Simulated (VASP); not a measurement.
# SrTl (Pm-3m) in VASP: a series of runs, part 2 of 3

VASP 6.6.1.

## (3) Single point, r2SCAN

This run uses another cell than the first one, of 32.26 Å³/atom.

The input, POSCAR:

```
SrTl
1.0
    4.0109781500      0.0000000000      0.0000000000
    0.0000000000      4.0109781500      0.0000000000
    0.0000000000      0.0000000000      4.0109781500
Sr Tl
1 1
Direct
    0.0000000000      0.0000000000      0.0000000000
    0.5000000000      0.5000000000      0.5000000000
```

The input, INCAR.step1:

```
SYSTEM = SrTl
ALGO     = Normal         ! electronic algorithm
EDIFF    = 1E-4           ! SCF threshold, eV
ENCUT    = 520            ! plane-wave cutoff, eV
GGA      = PE             ! functional
ISMEAR   = -1             ! smearing method
LASPH    = .TRUE.         ! aspherical terms in the spheres
LCHARG   = .FALSE.        ! write CHGCAR
LREAL    = .FALSE.        ! projectors in reciprocal space
LWAVE    = .TRUE.         ! write WAVECAR
NBANDS   = 18             ! bands
NELM     = 80             ! most SCF steps
PREC     = Accurate       ! precision mode
SIGMA    = 0.1            ! smearing width, eV
```

The input, INCAR.step2:

```
SYSTEM = SrTl
ALGO     = Normal         ! electronic algorithm
EDIFF    = 1E-7           ! SCF threshold, eV
ENCUT    = 520            ! plane-wave cutoff, eV
ISIF     = 2              ! what is computed and relaxed
ISMEAR   = -1             ! smearing method
ISTART   = 1            
LASPH    = .TRUE.         ! aspherical terms in the spheres
LCHARG   = .FALSE.        ! write CHGCAR
LMIXTAU  = .TRUE.       
LREAL    = .FALSE.        ! projectors in reciprocal space
LWAVE    = .FALSE.        ! write WAVECAR
METAGGA  = R2SCAN         ! meta-GGA
NBANDS   = 18             ! bands
NELM     = 80             ! most SCF steps
PREC     = Accurate       ! precision mode
SIGMA    = 0.1            ! smearing width, eV
```

The input, KPOINTS:

```
k-points
0
G
  8 8 8
  0 0 0
```

Potentials or basis: VASP PAW PBE potentials, release 64 (Sr_sv, Tl_d).

On the command line:

```
cat potpaw_PBE.64/Sr_sv/POTCAR potpaw_PBE.64/Tl_d/POTCAR > POTCAR
cp INCAR.step1 INCAR
mpirun -np 1 vasp_std > vasp.out
cp INCAR.step2 INCAR
mpirun -np 1 vasp_std > vasp.out
```

OUTCAR:

```text
SYSTEM = SrTl
   EDIFF = 1E-7
   ENCUT = 520
   ISIF = 2
   ISMEAR = -1
   ISTART = 1
   LASPH = .TRUE.
   LREAL = .FALSE.
   METAGGA = R2SCAN
   NELM = 80
   PREC = Accurate

 ion  position               nearest neighbor table
   1  0.000  0.000  0.000-   2 3.47   2 3.47   2 3.47   2 3.47   2 3.47   2 3.47   2 3.47   2 3.47

   2  0.500  0.500  0.500-   1 3.47   1 3.47   1 3.47   1 3.47   1 3.47   1 3.47   1 3.47   1 3.47

  LATTYP: Found a simple cubic cell.
 ALAT       =     4.0109781500

  Lattice vectors:

 A1 = (   4.0109781500,   0.0000000000,   0.0000000000)
 A2 = (   0.0000000000,   4.0109781500,   0.0000000000)
 A3 = (   0.0000000000,   0.0000000000,   4.0109781500)

Analysis of symmetry for initial positions (statically):
=====================================================================
 Subroutine PRICEL returns:
 Original cell was already a primitive cell.

 Routine SETGRP: Setting up the symmetry group for a
 simple cubic supercell.

 Subroutine GETGRP returns: Found 48 space group operations
 (whereof 48 operations were pure point group operations)
 out of a pool of 48 trial point group operations.

The static configuration has the point symmetry O_h .

Analysis of symmetry for dynamics (positions and initial velocities):
=====================================================================
 Subroutine PRICEL returns:
 Original cell was already a primitive cell.

 Routine SETGRP: Setting up the symmetry group for a
 simple cubic supercell.

 Subroutine GETGRP returns: Found 48 space group operations
 (whereof 48 operations were pure point group operations)
 out of a pool of 48 trial point group operations.

The dynamic configuration has the point symmetry O_h .

 Subroutine INISYM returns: Found 48 space group operations
 (whereof 48 operations are pure point group operations),
 and found     1 'primitive' translations

----------------------------------------------------------------------------------------

                                     Primitive cell

[... 110 lines left out ...]
     AMIX_MAG =   1.60;   BMIX_MAG =  1.00
  volume/ion in A,a.u.               =      32.26       217.73
  Fermi-wavevector in a.u.,A,eV,Ry     =   1.160737  2.193475 18.331269  1.347310
  Thomas-Fermi vector in A             =   2.297316
   LORBIT       =      0    0 simple, 1 ext, 2 COOP (PROOUT), +10 PAW based schemes
   METAGGA = R2SCAN    functional components
   LHFCALC =     F    Hartree Fock is set to
   AEXX    =    0.0000 exact exchange contribution
   IVDW    =     0    specifies the selected vdW correction
   LEPSILON=     F    determine dielectric tensor
   LRPA    =     F    only Hartree local field effects (RPA)
 non-spin polarized calculation
  energy-cutoff  :      520.00
  volume of cell :       64.53
 maximum number of plane-waves:      1763
 NGX is ok and might be reduce to    30
   NGX = 15   NGY = 15   NGZ = 15

 number of electron      23.0000010 magnetization

 Free energy of the ion-electron system (eV)
  ---------------------------------------------------
  ext. energy  EPLUGINS =         0.00000000
  ---------------------------------------------------
  free energy    TOTEN  =       -69.32534700 eV

  energy without entropy =      -69.28389140  energy(sigma->0) =      -69.30461920

 E-fermi :   4.5451     XC(G=0):  -9.9831

 val. band max:        4.4572388169   @ k =   0.2500   0.2500   0.0000
 cond. band min:       4.5961888305   @ k =   0.3750   0.2500   0.1250
 fundamental gap:      0.1389500136
 Fermi energy:         4.5451076558

 k-point     1 :       0.0000    0.0000    0.0000
  band No.  band energies     occupation
      1     -32.6899      2.00000
      2     -14.0249      2.00000
      3     -14.0249      2.00000
      4     -14.0249      2.00000
      5      -7.4097      2.00000
      6      -7.4097      2.00000
[... 481 lines left out ...]
      5      -7.3839      2.00000
      6      -7.3249      2.00000
[... 10 lines left out ...]
     17      11.0700      0.00000
     18      11.7774      0.00000

 [... further k-points ...]

------------------------ aborting loop because EDIFF is reached ----------------------------------------

  FORCE on cell =-STRESS in cart. coord.  units (eV):
  Direction    XX          YY          ZZ          XY          YZ          ZX
  --------------------------------------------------------------------------------------
  -------------------------------------------------------------------------------------
  Total        0.5483111      0.5483111      0.5483111      0.0000000      0.0000000     -0.0000000
  in kB       13.6140298     13.6140298     13.6140298      0.0000000      0.0000000     -0.0000000
  external PRESSURE =      13.6140298 kB  Pullay stress =       0.0000000 kB

 VOLUME and BASIS-vectors are now :
 -----------------------------------------------------------------------------
  energy-cutoff  :      520.00
  volume of cell :       64.53
      direct lattice vectors                 reciprocal lattice vectors
     4.010978150  0.000000000  0.000000000     0.249315744  0.000000000  0.000000000
     0.000000000  4.010978150  0.000000000     0.000000000  0.249315744  0.000000000
     0.000000000  0.000000000  4.010978150     0.000000000  0.000000000  0.249315744

 POSITION                                       TOTAL-FORCE (eV/Angst)
 -----------------------------------------------------------------------------------
      0.00000      0.00000      0.00000         0.000000      0.000000      0.000000
      2.00549      2.00549      2.00549         0.000000      0.000000      0.000000
 -----------------------------------------------------------------------------------
    total drift:                                0.000000      0.000000      0.000000

  FREE ENERGIE OF THE ION-ELECTRON SYSTEM (eV)
  ---------------------------------------------------
  free  energy   TOTEN  =       -69.3253470037 eV

  energy  without entropy=      -69.2838914040  energy(sigma->0) =      -69.30461920
```

OUTCAR.step1:

```text
SYSTEM = SrTl
   EDIFF = 1E-4
   ENCUT = 520
   GGA = PE
   ISMEAR = -1
   LASPH = .TRUE.
   LREAL = .FALSE.
[... 725 lines left out ...]
      0.00000      0.00000      0.00000         0.000000      0.000000      0.000000
      2.00549      2.00549      2.00549         0.000000      0.000000      0.000000
 -----------------------------------------------------------------------------------
    total drift:                                0.000000      0.000000      0.000000

  FREE ENERGIE OF THE ION-ELECTRON SYSTEM (eV)
  ---------------------------------------------------
  free  energy   TOTEN  =        -4.7113018832 eV

  energy  without entropy=       -4.6673927257  energy(sigma->0) =       -4.68934730
```

Run time: 65 s. Hardware: 1 thread of Intel Xeon 6975P-C (Granite Rapids), shared host; peak memory 0.19 GiB.

Results:

```
Free energy            : -69.3253 eV
Pressure               : 1.4 GPa
Band gap on the k mesh : zero (an odd number of electrons rules out a gap without spin polarisation)
```

Caveat: the PAW data sets were made with another functional, which shifts forces and pressure a little; spin-orbit coupling is left out, which moves the levels of the heavy elements.

[end of part 2 of 3]
